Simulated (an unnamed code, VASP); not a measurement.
# KTaO3: VASP beside the unnamed code, part 2 of 2

Wanted: the spread between two codes on one cell, functional and k mesh. The cell is taken from a series of VASP runs on this material, whose earlier steps may have relaxed, scaled or displaced it; both programs get it as it stands.

VASP 6.6.1 and the unnamed code.

So far: The structure; the unnamed code: relaxation of cell and atoms, LDA; VASP: relaxation of cell and atoms, LDA.

## 3. VASP: relaxation of cell and atoms, LDA (continued)

Level of this step: LDA; plane waves and PAW (Ta_pv, K_sv, O) (VASP).

Numbers of over 12 decimals in the logs are rounded to 6 here.

Parts of OUTCAR (step 3):

```text
ion  position               nearest neighbor table
   1  0.000  0.000  0.000-   3 1.98   4 1.98   5 1.98   3 1.98   4 1.98   5 1.98   2 3.43   2 3.43
                             2 3.43   2 3.43   2 3.43   2 3.43   2 3.43   2 3.43
   2  0.500  0.500  0.500-   3 2.80   4 2.80   5 2.80   4 2.80   5 2.80   3 2.80   5 2.80   5 2.80
                             3 2.80   4 2.80   4 2.80   3 2.80   1 3.43   1 3.43   1 3.43   1 3.43
   3  0.000  0.000  0.500-   1 1.98   1 1.98   2 2.80   2 2.80   2 2.80   2 2.80
   4  0.000  0.500  0.000-   1 1.98   1 1.98   2 2.80   2 2.80   2 2.80   2 2.80
   5  0.500  0.000  0.000-   1 1.98   1 1.98   2 2.80   2 2.80   2 2.80   2 2.80

  LATTYP: Found a simple cubic cell.
 ALAT       =     3.9596743521

 Subroutine GETGRP returns: Found 48 space group operations
 (whereof 48 operations were pure point group operations)

The static configuration has the point symmetry O_h .

 Found     20 irreducible k-points:

   k-points           NKPTS =     20   k-points in BZ     NKDIM =     20   number of bands    NBANDS=     25

   dimension x,y,z NGX =    30 NGY =   30 NGZ =   30
   dimension x,y,z NGXF=    60 NGYF=   60 NGZF=   60

   ENCUT  =  520.0 eV  38.22 Ry    6.18 a.u.   7.36  7.36  7.36*2*pi/ulx,y,z

   NELECT =      38.0000    total number of electrons

 k-points in reciprocal lattice and weights: Automatic mesh
   0.00000000  0.00000000  0.00000000       0.005
   0.16666667  0.00000000  0.00000000       0.028
   0.33333333  0.00000000  0.00000000       0.028
   0.50000000  0.00000000  0.00000000       0.014
   0.16666667  0.16666667  0.00000000       0.056
   0.33333333  0.16666667  0.00000000       0.111
   0.50000000  0.16666667  0.00000000       0.056
   0.33333333  0.33333333  0.00000000       0.056
   0.50000000  0.33333333  0.00000000       0.056
[...]
0.50000000  0.50000000  0.33333333       0.028
   0.50000000  0.50000000  0.50000000       0.005

 average (electrostatic) potential at core
       1 -40.9880       2 -32.0191       3 -72.8633       4 -72.8633       5 -72.8633

 E-fermi :   1.9202

 k-point     1 :       0.0000    0.0000    0.0000
  band No.  band energies     occupation
    ...
     15       0.5611      2.00000
     16       0.5611      2.00000
     17       1.0595      2.00000
     18       1.0595      2.00000
     19       1.0595      2.00000
     20       3.7361      0.00000
     21       3.7361      0.00000
     22       3.7361      0.00000
     23       8.2207      0.00000
     24       8.6845      0.00000
    ...

 k-point     2 :       0.1667    0.0000    0.0000
  band No.  band energies     occupation
    ...
     15       0.1422      2.00000
     16       0.3449      2.00000
     17       0.4249      2.00000
     18       0.9404      2.00000
     19       0.9404      2.00000
     20       3.7784      0.00000
     21       4.5830      0.00000
     22       4.5830      0.00000
     23       8.6883      0.00000
     24       8.7008      0.00000
    ...

 k-point     3 :       0.3333    0.0000    0.0000
  band No.  band energies     occupation
    ...
     15      -0.4680      2.00000
     16      -0.3360      2.00000
     17       0.1715      2.00000
     18       0.8535      2.00000
     19       0.8535      2.00000
     20       3.8660      0.00000
     21       6.0280      0.00000
     22       6.0280      0.00000
     23       8.7198      0.00000
     24       9.6595      0.00000
    ...

  Total       -0.0053213     -0.0053213     -0.0053213     -0.0000000     -0.0000000     -0.0000000
  in kB       -0.1372823     -0.1372823     -0.1372823     -0.0000000     -0.0000000     -0.0000000
  external PRESSURE =      -0.1372823 kB  Pullay stress =       0.0000000 kB

  energy-cutoff  :      520.00
  volume of cell :       62.10
      direct lattice vectors                 reciprocal lattice vectors
     3.960083626 -0.000000000  0.000000000     0.252519920  0.000000000  0.000000000
    -0.000000000  3.960083626  0.000000000     0.000000000  0.252519920  0.000000000
    -0.000000000 -0.000000000  3.960083626    -0.000000000 -0.000000000  0.252519920

 POSITION                                       TOTAL-FORCE (eV/Angst)
 -----------------------------------------------------------------------------------
      0.00000      0.00000      0.00000        -0.000000      0.000000      0.000000
      1.98004      1.98004      1.98004         0.000000     -0.000000      0.000000
     -0.00000     -0.00000      1.98004        -0.000000     -0.000000      0.000000
     -0.00000      1.98004      0.00000        -0.000000      0.000000      0.000000
      1.98004     -0.00000      0.00000        -0.000000      0.000000      0.000000
 -----------------------------------------------------------------------------------
    total drift:                                0.000000     -0.000000      0.000000

  FREE ENERGIE OF THE ION-ELECTRON SYSTEM (eV)
  ---------------------------------------------------
  free  energy   TOTEN  =       -45.0578796141 eV

  energy  without entropy=      -45.0578796141  energy(sigma->0) =      -45.05787961

 reached required accuracy - stopping structural energy minimisation

 total charge
# of ion       s       p       d       tot
------------------------------------------
    1        0.357   6.378   2.117   8.852
    2        1.960   5.584   0.053   7.597
    3        1.553   3.509   0.000   5.062
    4        1.553   3.509   0.000   5.062
    5        1.553   3.509   0.000   5.062
--------------------------------------------------
tot          6.975  22.489   2.171  31.635

[... 3 further parts left out ...]
```

CONTCAR:

```
KTaO3
   1.00000000000000
     3.9600836264356918   -0.0000000000000000    0.0000000000000000
    -0.0000000000000000    3.9600836264356918    0.0000000000000000
    -0.0000000000000000   -0.0000000000000000    3.9600836264356918
  Ta              K               O
     1     1     3
Direct
     0.0000000000000000    0.0000000000000000    0.0000000000000000
     0.5000000000000000    0.5000000000000000    0.5000000000000000
     0.0000000000000000    0.0000000000000000    0.5000000000000000
     0.0000000000000000    0.5000000000000000    0.0000000000000000
     0.5000000000000000    0.0000000000000000    0.0000000000000000
```

The gap is read on the k-mesh alone, so it is an upper bound where the band edges lie off the mesh. The run keeps the 48 symmetry operations of its start, so it cannot find a distortion of lower symmetry.

## 4. Comparison

Known differences besides the potentials themselves: the two LDA forms differ slightly; both relaxations stop at a tolerance, which leaves soft axes loose, and VASP keeps its plane-wave basis; the data sets hold 40 valence electrons in the unnamed code (default PAW (the set named soft_2) files) and 38 in VASP; the cutoff is 420 eV in the unnamed code and 520 eV in VASP; VASP's log shows a relativistic correction to its local exchange, the unnamed code's none; the unnamed code adds a Pulay correction to the stress that steers its cell, VASP none. Total energies have different zeros and are not compared.

The two programs side by side:

| quantity | unnamed code | VASP | difference |
| --- | --- | --- | --- |
| volume (Å³) | 61.74 | 62.10 | -0.59 % |
| edge a after relaxation, in the typed setting (Å) | 3.952 | 3.960 | -0.20 % |

The walks stopped with -0.05 GPa left in the unnamed code and -0.01 GPa in VASP; each walk ends within a tolerance, so the volume difference is uncertain by about these residues over the bulk modulus, most in soft cells.

## 5. What came out

* difference in volume (relaxation of cell and atoms, LDA): -0.59 %

**Reading.** The difference in volume is -0.59 % (relaxation of cell and atoms, LDA), within the 1.2 % picked in this series as the mark of a large difference, as far as the stopping tolerances let one tell. How closely two codes agree says nothing of how well the functional describes the real material.

What the underlying runs cost (cell relaxation, LDA, KTaO3, 5 atoms, k-mesh 6×6×6), on shared hosts:

| program | cutoff | hardware | wall time |
| --- | --- | --- | --- |
| VASP | 520 eV | 4 MPI ranks of AMD EPYC 9R45 (Zen 5) | not given |
| unnamed code | 420 eV | 4 threads of Intel Xeon 6975P-C (Granite Rapids) | 2.2 s |

[Lines on the potential files, build, host, timing and source positions are cut from VASP's logs without a mark.]

[Logs are printed without paths, hosts, clocks, repeated set-up lines and the standing remarks that a program may print on its own settings, such as how far it seeks lower states.]

[Hosts, paths, dates, database ids (printed as entryN), source tags and the programs' standing remarks are cut or masked in the printed files.]
